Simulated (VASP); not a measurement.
# Rb2LiInF6 (Fm-3m) in VASP: a series of runs

Runs on Rb2LiInF6. Level: PBEsol. Tasks: single point, relaxation of cell and atoms.

Everything below comes from runs of VASP 6.6.1. Logs are shortened: lines on timing, memory, paths and dates and some standing lists are left out, and cuts for length are marked.

## (1) The cell of the first run

It takes space group Fm-3m (No. 225, cubic). Conventional cell: a = 8.387 Å, b = 8.387 Å, c = 8.387 Å, α = 90.00°, β = 90.00°, γ = 90.00°. Rb (site symmetry -43m) has 12 F at 2.97 Å and 4 Li at 3.63 Å and 4 In at 3.63 Å within 3.9 Å. Li (site symmetry m-3m) has 6 F at 2.11 Å within 2.8 Å. Within 2.8 Å of In (site symmetry m-3m) lie 6 F at 2.09 Å. F (site symmetry 4mm) has 1 In at 2.09 Å and 1 Li at 2.11 Å within 2.8 Å.

## (2) Single point, PBEsol

File INCAR:

```
PREC = Accurate
ENCUT = 520
EDIFF = 1E-6
ISMEAR = 0
SIGMA = 0.02
LREAL = F
LASPH = T
NELM = 60
ALGO = Normal
ISIF = 2
LWAVE = F
LCHARG = F
GGA = PS
NBANDS = 49
```

File KPOINTS:

```
regular mesh
0
Gamma
  6 6 6
```

File POSCAR:

```
Rb2LiInF6
1.0
    0.0000000000      4.1934749672      4.1934749672
    4.1934749672      0.0000000000      4.1934749672
    4.1934749672      4.1934749672      0.0000000000
Rb Li In F
2 1 1 6
Direct
    0.2500000000      0.2500000000      0.2500000000
    0.7500000000      0.7500000000      0.7500000000
    0.5000000000      0.5000000000      0.5000000000
    0.0000000000      0.0000000000      0.0000000000
    0.2489410386      0.2489410386      0.7510589614
    0.2489410386      0.7510589614      0.7510589614
    0.7510589614      0.7510589614      0.2489410386
    0.2489410386      0.7510589614      0.2489410386
    0.7510589614      0.2489410386      0.7510589614
    0.7510589614      0.2489410386      0.2489410386
```

Potentials or basis: VASP PAW PBE potentials, release 64 (Rb_sv, Li_sv, In_d, F).

Started as:

```sh
> cat potpaw_PBE.64/Rb_sv/POTCAR potpaw_PBE.64/Li_sv/POTCAR potpaw_PBE.64/In_d/POTCAR potpaw_PBE.64/F/POTCAR > POTCAR
> mpirun -np 1 vasp_std > vasp.out
```

OUTCAR:

```text
PREC = Accurate
   ENCUT = 520
   EDIFF = 1E-6
   ISMEAR = 0
   LREAL = F
   LASPH = T
   NELM = 60
   ISIF = 2
   GGA = PS

 ion  position               nearest neighbor table
   1  0.250  0.250  0.250-   7 2.97   9 2.97  10 2.97   6 2.97   7 2.97   8 2.97   5 2.97   6 2.97
                             9 2.97   5 2.97   8 2.97  10 2.97   3 3.63   4 3.63   4 3.63   4 3.63
   2  0.750  0.750  0.750-   6 2.97   7 2.97   9 2.97   7 2.97   8 2.97  10 2.97   5 2.97   9 2.97
                            10 2.97   5 2.97   6 2.97   8 2.97   4 3.63   3 3.63   3 3.63   4 3.63
   3  0.500  0.500  0.500-   5 2.11   6 2.11   7 2.11   8 2.11   9 2.11  10 2.11   1 3.63   1 3.63
                             1 3.63   2 3.63   1 3.63   2 3.63   2 3.63   2 3.63
   4  0.000  0.000  0.000-   5 2.09   6 2.09   7 2.09   8 2.09   9 2.09  10 2.09   2 3.63   2 3.63
                             1 3.63   2 3.63   2 3.63   1 3.63   1 3.63   1 3.63
   5  0.249  0.249  0.751-   4 2.09   3 2.11   1 2.97   2 2.97   2 2.97   1 2.97
   6  0.249  0.751  0.751-   4 2.09   3 2.11   2 2.97   2 2.97   1 2.97   1 2.97
   7  0.751  0.751  0.249-   4 2.09   3 2.11   2 2.97   2 2.97   1 2.97   1 2.97
   8  0.249  0.751  0.249-   4 2.09   3 2.11   1 2.97   2 2.97   2 2.97   1 2.97
   9  0.751  0.249  0.751-   4 2.09   3 2.11   2 2.97   2 2.97   1 2.97   1 2.97
  10  0.751  0.249  0.249-   4 2.09   3 2.11   1 2.97   2 2.97   2 2.97   1 2.97

  LATTYP: Found a face centered cubic cell.
 ALAT       =     8.3869499344

  Lattice vectors:

 A1 = (   0.0000000000,   4.1934749672,   4.1934749672)
 A2 = (   4.1934749672,   0.0000000000,   4.1934749672)
 A3 = (   4.1934749672,   4.1934749672,   0.0000000000)

Analysis of symmetry for initial positions (statically):
=====================================================================
 Subroutine PRICEL returns:
 Original cell was already a primitive cell.

 Routine SETGRP: Setting up the symmetry group for a
 face centered cubic supercell.

 Subroutine GETGRP returns: Found 48 space group operations
 (whereof 48 operations were pure point group operations)
 out of a pool of 48 trial point group operations.

The static configuration has the point symmetry O_h .

Analysis of symmetry for dynamics (positions and initial velocities):
=====================================================================
 Subroutine PRICEL returns:
 Original cell was already a primitive cell.

 Routine SETGRP: Setting up the symmetry group for a
 face centered cubic supercell.

 Subroutine GETGRP returns: Found 48 space group operations
 (whereof 48 operations were pure point group operations)
 out of a pool of 48 trial point group operations.

The dynamic configuration has the point symmetry O_h .

 Subroutine INISYM returns: Found 48 space group operations
 (whereof 48 operations are pure point group operations),
 and found     1 'primitive' translations

----------------------------------------------------------------------------------------

                                     Primitive cell

  volume of cell :     147.4865

  direct lattice vectors                    reciprocal lattice vectors
     0.000000000  4.193474967  4.193474967    -0.119232857  0.119232857  0.119232857
     4.193474967  0.000000000  4.193474967     0.119232857 -0.119232857  0.119232857
     4.193474967  4.193474967  0.000000000     0.119232857  0.119232857 -0.119232857

  length of vectors
     5.930469172  5.930469172  5.930469172     0.206517366  0.206517366  0.206517366

  position of ions in fractional coordinates (direct lattice)
     0.250000000  0.250000000  0.250000000
     0.750000000  0.750000000  0.750000000
     0.500000000  0.500000000  0.500000000
     0.000000000  0.000000000  0.000000000
     0.248941039  0.248941039  0.751058961
     0.248941039  0.751058961  0.751058961
     0.751058961  0.751058961  0.248941039
     0.248941039  0.751058961  0.248941039
     0.751058961  0.248941039  0.751058961
     0.751058961  0.248941039  0.248941039

  ion indices of the primitive-cell ions
   primitive index   ion index
                 1           1
                 2           2
                 3           3
                 4           4
                 5           5
                 6           6
                 7           7
                 8           8
                 9           9
                10          10

----------------------------------------------------------------------------------------

 KPOINTS: regular mesh

Automatic generation of k-mesh.
 Grid dimensions read from file:
 generate k-points for:    6    6    6

 Generating k-lattice:

  Cartesian coordinates                     Fractional coordinates (reciprocal lattice)
    -0.019872143  0.019872143  0.019872143     0.166666667  0.000000000  0.000000000
     0.019872143 -0.019872143  0.019872143     0.000000000  0.166666667  0.000000000
[... 70 lines left out ...]
   IVDW    =     0    specifies the selected vdW correction
   LEPSILON=     F    determine dielectric tensor
   LRPA    =     F    only Hartree local field effects (RPA)
 non-spin polarized calculation
 Gauss-broadening in eV      SIGMA  =   0.02
  energy-cutoff  :      520.00
  volume of cell :      147.49
 maximum number of plane-waves:      3996
 NGX is ok and might be reduce to    48
   NGX = 23   NGY = 23   NGZ = 23

 number of electron      76.0000049 magnetization

 Free energy of the ion-electron system (eV)
  ---------------------------------------------------
  ext. energy  EPLUGINS =         0.00000000
  ---------------------------------------------------
  free energy    TOTEN  =       -46.38397633 eV

  energy without entropy =      -46.38397633  energy(sigma->0) =      -46.38397633

 E-fermi :  -1.3181     XC(G=0):  -9.6793

 val. band max:       -1.4912805597   @ k =   0.0000   0.0000   0.0000
 cond. band min:       3.9832635106   @ k =   0.0000   0.0000   0.0000
 fundamental gap:      5.4745440703
 Fermi energy:        -1.3181119858

 k-point     1 :       0.0000    0.0000    0.0000
  band No.  band energies     occupation
      1     -41.9687      2.00000
      2     -23.6345      2.00000
      3     -23.5119      2.00000
      4     -21.1555      2.00000
      5     -20.8488      2.00000
      6     -20.8488      2.00000
[... 41 lines left out ...]
     48      10.9254      0.00000
     49      12.2141      0.00000

 k-point     2 :       0.1667    0.0000    0.0000
  band No.  band energies     occupation
      1     -41.9687      2.00000
      2     -23.6221      2.00000
      3     -23.5161      2.00000
      4     -21.1514      2.00000
      5     -20.8802      2.00000
      6     -20.8802      2.00000
[... 41 lines left out ...]
     48      10.9207      0.00000
     49      11.7462      0.00000

 k-point     3 :       0.3333    0.0000    0.0000
  band No.  band energies     occupation
      1     -41.9688      2.00000
      2     -23.5912      2.00000
      3     -23.5302      2.00000
      4     -21.1387      2.00000
      5     -20.9216      2.00000
      6     -20.9040      2.00000
[... 41 lines left out ...]
     48      10.8892      0.00000
     49      11.2340      0.00000

 k-point     4 :       0.5000    0.0000    0.0000
  band No.  band energies     occupation
      1     -41.9688      2.00000
      2     -23.5573      2.00000
      3     -23.5557      2.00000
      4     -21.1287      2.00000
      5     -20.9509      2.00000
      6     -20.9129      2.00000
[... 561 lines left out ...]
     48      10.8939      0.00000
     49      11.2267      0.00000

 k-point    15 :      -0.3333    0.3333    0.1667
  band No.  band energies     occupation
      1     -41.9688      2.00000
      2     -23.5520      2.00000
      3     -23.5516      2.00000
      4     -21.1209      2.00000
      5     -21.0045      2.00000
      6     -20.8977      2.00000
[... 41 lines left out ...]
     48      11.1151      0.00000
     49      11.2445      0.00000

 k-point    16 :      -0.3333    0.5000    0.1667
  band No.  band energies     occupation
      1     -41.9688      2.00000
      2     -23.5598      2.00000
      3     -23.5407      2.00000
      4     -21.1253      2.00000
      5     -21.0045      2.00000
      6     -20.8810      2.00000
[... 41 lines left out ...]
     48      10.9913      0.00000
     49      11.2977      0.00000

------------------------ aborting loop because EDIFF is reached ----------------------------------------

  FORCE on cell =-STRESS in cart. coord.  units (eV):
  Direction    XX          YY          ZZ          XY          YZ          ZX
  --------------------------------------------------------------------------------------
  -------------------------------------------------------------------------------------
  Total        0.0854313      0.0854313      0.0854313      0.0000000      0.0000000     -0.0000000
  in kB        0.9280584      0.9280584      0.9280584      0.0000000      0.0000000     -0.0000000
  external PRESSURE =       0.9280584 kB  Pullay stress =       0.0000000 kB

 VOLUME and BASIS-vectors are now :
 -----------------------------------------------------------------------------
  energy-cutoff  :      520.00
  volume of cell :      147.49
      direct lattice vectors                 reciprocal lattice vectors
     0.000000000  4.193474967  4.193474967    -0.119232857  0.119232857  0.119232857
     4.193474967  0.000000000  4.193474967     0.119232857 -0.119232857  0.119232857
     4.193474967  4.193474967  0.000000000     0.119232857  0.119232857 -0.119232857

 POSITION                                       TOTAL-FORCE (eV/Angst)
 -----------------------------------------------------------------------------------
      2.09674      2.09674      2.09674         0.000000     -0.000000      0.000000
      6.29021      6.29021      6.29021        -0.000000     -0.000000     -0.000000
      4.19347      4.19347      4.19347        -0.000000     -0.000000      0.000000
      0.00000      0.00000      0.00000        -0.000000     -0.000000      0.000000
      4.19347      4.19347      2.08786         0.000000     -0.000000      0.068500
      6.29909      4.19347      4.19347        -0.068500     -0.000000      0.000000
      4.19347      4.19347      6.29909         0.000000     -0.000000     -0.068500
      4.19347      2.08786      4.19347         0.000000      0.068500      0.000000
      4.19347      6.29909      4.19347         0.000000     -0.068500      0.000000
      2.08786      4.19347      4.19347         0.068500     -0.000000      0.000000
 -----------------------------------------------------------------------------------
    total drift:                               -0.000000     -0.000000      0.000000

  FREE ENERGIE OF THE ION-ELECTRON SYSTEM (eV)
  ---------------------------------------------------
  free  energy   TOTEN  =       -46.3839763281 eV

  energy  without entropy=      -46.3839763281  energy(sigma->0) =      -46.38397633
```

Run time: 2 min. Hardware: 1 thread of Intel Xeon Platinum 8488C (Sapphire Rapids), shared host; peak memory 0.38 GiB.

What came out:

- Free energy: -46.3840 eV
- Largest force: 0.069 eV/Å
- Band gap on the k mesh: 5.47 eV

Forces on the atoms (eV/Å):
```
Rb   0.000  0.000  0.000
Rb   0.000  0.000  0.000
Li   0.000  0.000  0.000
In   0.000  0.000  0.000
F    0.000  0.000  0.069
F   -0.069  0.000  0.000
F    0.000  0.000 -0.069
F    0.000  0.069  0.000
F    0.000 -0.069  0.000
F    0.069  0.000  0.000
```

Caveat: the cutoff is under 1.25 times the usual one of these potentials, so pressure, stress and relaxed cells hold a basis-set (Pulay) error; the PAW data sets were made with another functional, which shifts forces and pressure a little; spin-orbit coupling is left out, which moves the levels of the heavy elements. A k mesh can miss the band edges.

## (3) Single point, PBEsol

File INCAR:

```
ALGO     = Normal         # electronic algorithm
EDIFF    = 1E-6           # SCF threshold, eV
ENCUT    = 520            # plane-wave cutoff, eV
GGA      = PS             # functional
ISIF     = 2              # what is computed and relaxed
ISMEAR   = 0              # smearing method
LASPH    = T              # aspherical terms in the spheres
LCHARG   = F              # write CHGCAR
LREAL    = F              # projectors in reciprocal space
LWAVE    = F              # write WAVECAR
NBANDS   = 49             # bands
NELM     = 80             # most SCF steps
PREC     = Accurate       # precision mode
SIGMA    = 0.05           # smearing width, eV
```

File KPOINTS:

```
k-points
0
Gamma
  6 6 6
```

POSCAR is that of step 2.

Potentials or basis: VASP PAW PBE potentials, release 64 (Rb_sv, Li_sv, In_d, F).

Started as:

```sh
> cat potpaw_PBE.64/Rb_sv/POTCAR potpaw_PBE.64/Li_sv/POTCAR potpaw_PBE.64/In_d/POTCAR potpaw_PBE.64/F/POTCAR > POTCAR
> mpirun -np 1 vasp_std > vasp.out
```

Run time: 2.3 min. Hardware: 1 thread of Intel Xeon Platinum 8488C (Sapphire Rapids), shared host; peak memory 0.37 GiB.

Results (log left out):

```yaml
Free_energy: -46.3840 eV
Largest_force: 0.069 eV/Å
Band_gap_on_the_k_mesh: 5.47 eV
```

Forces on the atoms (eV/Å):
```
Rb   0.000  0.000  0.000
Rb   0.000  0.000  0.000
Li   0.000  0.000  0.000
In   0.000  0.000  0.000
F    0.000  0.000  0.069
F   -0.069  0.000  0.000
F    0.000  0.000 -0.069
F    0.000  0.069  0.000
F    0.000 -0.069  0.000
F    0.069  0.000  0.000
```

Levels at points of the mesh, in eV from the valence-band top:
| k point | band 35 | band 36 | band 37 | band 38 | band 39 | band 40 | band 41 | band 42 |
| --- | --- | --- | --- | --- | --- | --- | --- | --- |
| (0.00, 0.00, 0.00) | -0.12 | 0.00 | 0.00 | 0.00 | 5.47 | 9.19 | 9.19 | 9.19 |
| (0.50, 0.00, 0.00) | -0.30 | -0.22 | -0.06 | -0.06 | 6.50 | 9.19 | 10.35 | 10.35 |
| (0.50, 0.50, 0.00) | -0.49 | -0.49 | -0.12 | -0.02 | 6.93 | 9.21 | 10.63 | 10.92 |

Caveat: the cutoff is under 1.25 times the usual one of these potentials, so pressure, stress and relaxed cells hold a basis-set (Pulay) error; the PAW data sets were made with another functional, which shifts forces and pressure a little; spin-orbit coupling is left out, which moves the levels of the heavy elements.

## (4) Relaxation of cell and atoms, PBEsol

This run uses another cell than the first one, of 15.73 Å³/atom.

File INCAR:

```
SYSTEM = Rb2LiInF6
ALGO = Normal ; EDIFF = 1E-7
EDIFFG = -0.005 ; ENCUT = 600
GGA = PS ; IBRION = 2
ISIF = 3 ; ISMEAR = 0
LASPH = .TRUE. ; LCHARG = .FALSE.
LREAL = .FALSE. ; LWAVE = .FALSE.
NELM = 60 ; NSW = 100
PREC = Accurate ; SIGMA = 0.02
```

File KPOINTS:

```
k-points
0
G
  6 6 6
  0 0 0
```

File POSCAR:

```
Rb2LiInF6
1.0
    0.0000000000      4.2845520000      4.2845520000
    4.2845520000      0.0000000000      4.2845520000
    4.2845520000      4.2845520000      0.0000000000
Rb Li In F
2 1 1 6
Direct
    0.2500000000      0.2500000000      0.2500000000
    0.7500000000      0.7500000000      0.7500000000
    0.5000000000      0.5000000000      0.5000000000
    0.0000000000      0.0000000000      0.0000000000
    0.2471530000      0.2471530000      0.7528470000
    0.2471530000      0.7528470000      0.7528470000
    0.7528470000      0.7528470000      0.2471530000
    0.2471530000      0.7528470000      0.2471530000
    0.7528470000      0.2471530000      0.7528470000
    0.7528470000      0.2471530000      0.2471530000
```

Started as:

```sh
> cat potpaw_PBE.64/Rb_sv/POTCAR potpaw_PBE.64/Li_sv/POTCAR potpaw_PBE.64/In_d/POTCAR potpaw_PBE.64/F/POTCAR > POTCAR
> mpirun -np 1 vasp_std > vasp.out
```

It took 11 min on 1 thread of Intel Xeon Platinum 8488C (Sapphire Rapids), shared host; peak memory 0.42 GiB.

The run converged. Its results:

```yaml
Free_energy: -46.4207 eV
Relaxed_volume: 14.67 Å³/atom
Relaxed_cell: a = 5.920 Å, b = 5.920 Å, c = 5.920 Å, α = 60.00°, β = 60.00°, γ = 60.00°
Space_group_after_relaxing_to_0.1_Å: Fm-3m (No. 225)
Energy_gained_by_relaxing: 9.8 meV/atom
Ionic_steps: 9
Pressure_after_relaxing: 0.0 GPa
Largest_force_after_relaxing: 0.004 eV/Å
Band_gap_on_the_k_mesh: 5.45 eV
```

Forces in eV/Å, atoms in the order of the input:
```
Rb   0.000  0.000  0.000
Rb   0.000  0.000  0.000
Li   0.000  0.000  0.000
In   0.000  0.000  0.000
F    0.000  0.000 -0.004
F    0.004  0.000  0.000
F    0.000  0.000  0.004
F    0.000 -0.004  0.000
F    0.000  0.004  0.000
F   -0.004  0.000  0.000
```

Step by step:
```tsv
step	energy change (eV)	largest force (eV/Å)	pressure (GPa)	volume (Å³)
1	0.0000	0.1896	-3.14	157.31
2	-0.0691	0.3082	-0.04	150.39
3	-0.0697	0.2611	-0.34	150.98
4	-0.0868	0.1685	-0.22	149.34
5	-0.0978	0.0245	0.12	146.09
6	-0.0982	0.0101	0.05	146.65
7	-0.0982	0.0049	0.06	146.57
8	-0.0982	0.0085	-0.03	146.73
9	-0.0982	0.0037	0.00	146.67
```

Final structure:
```
CELL_PARAMETERS angstrom
0.00000 4.18573 4.18573
4.18573 0.00000 4.18573
4.18573 4.18573 0.00000
ATOMIC_POSITIONS crystal
Rb 0.25000 0.25000 0.25000
Rb 0.75000 0.75000 0.75000
Li 0.50000 0.50000 0.50000
In 0.00000 0.00000 0.00000
F 0.24977 0.24977 0.75023
F 0.24977 0.75023 0.75023
F 0.75023 0.75023 0.24977
F 0.24977 0.75023 0.24977
F 0.75023 0.24977 0.75023
F 0.75023 0.24977 0.24977
```

Levels at points of the mesh, in eV from the valence-band top:
```csv
k point,band 34,band 35,band 36,band 37,band 38,band 39,band 40,band 41,band 42,band 43
"(0.00, 0.00, 0.00)",-0.13,-0.13,0.00,0.00,0.00,5.45,9.18,9.18,9.18,9.62
"(0.50, 0.00, 0.00)",-0.30,-0.30,-0.23,-0.07,-0.07,6.46,9.22,10.34,10.34,11.13
"(0.50, 0.50, 0.00)",-0.50,-0.49,-0.49,-0.13,-0.02,6.88,9.22,10.65,10.90,10.90
```

Caveat: the cutoff is under 1.25 times the usual one of these potentials, so pressure, stress and relaxed cells hold a basis-set (Pulay) error; the PAW data sets were made with another functional, which shifts forces and pressure a little; spin-orbit coupling is left out, which moves the levels of the heavy elements. A k mesh can miss the band edges.

## (5) The runs side by side

```csv
task,cell,cutoff (eV),smearing,gap on the mesh (eV),largest force (eV/Å)
single point,"a = 5.930 Å, angles 60.0°, 10 atoms, atomic positions A",520,gaussian 0.02 eV,5.47,0.07
single point,"a = 5.930 Å, angles 60.0°, 10 atoms, atomic positions A",520,gaussian 0.05 eV,5.47,0.07
relaxation of cell and atoms,"relaxed from a = 6.059 Å, angles 60.0°, 10 atoms, atomic positions B",600,gaussian 0.02 eV,5.45,-
```

Alike in all rows: level PBEsol; potentials or basis VASP PAW PBE potentials, release 64 (Rb_sv, Li_sv, In_d, F); no spin polarisation; k mesh 6 × 6 × 6.

Caveats: the cutoff is under 1.25 times the usual one of these potentials, so pressure, stress and relaxed cells hold a basis-set (Pulay) error; the PAW data sets were made with another functional, which shifts forces and pressure a little; spin-orbit coupling is left out, which moves the levels of the heavy elements.

Total energies depend on the potentials used, so only differences within one code and one set of settings carry meaning.
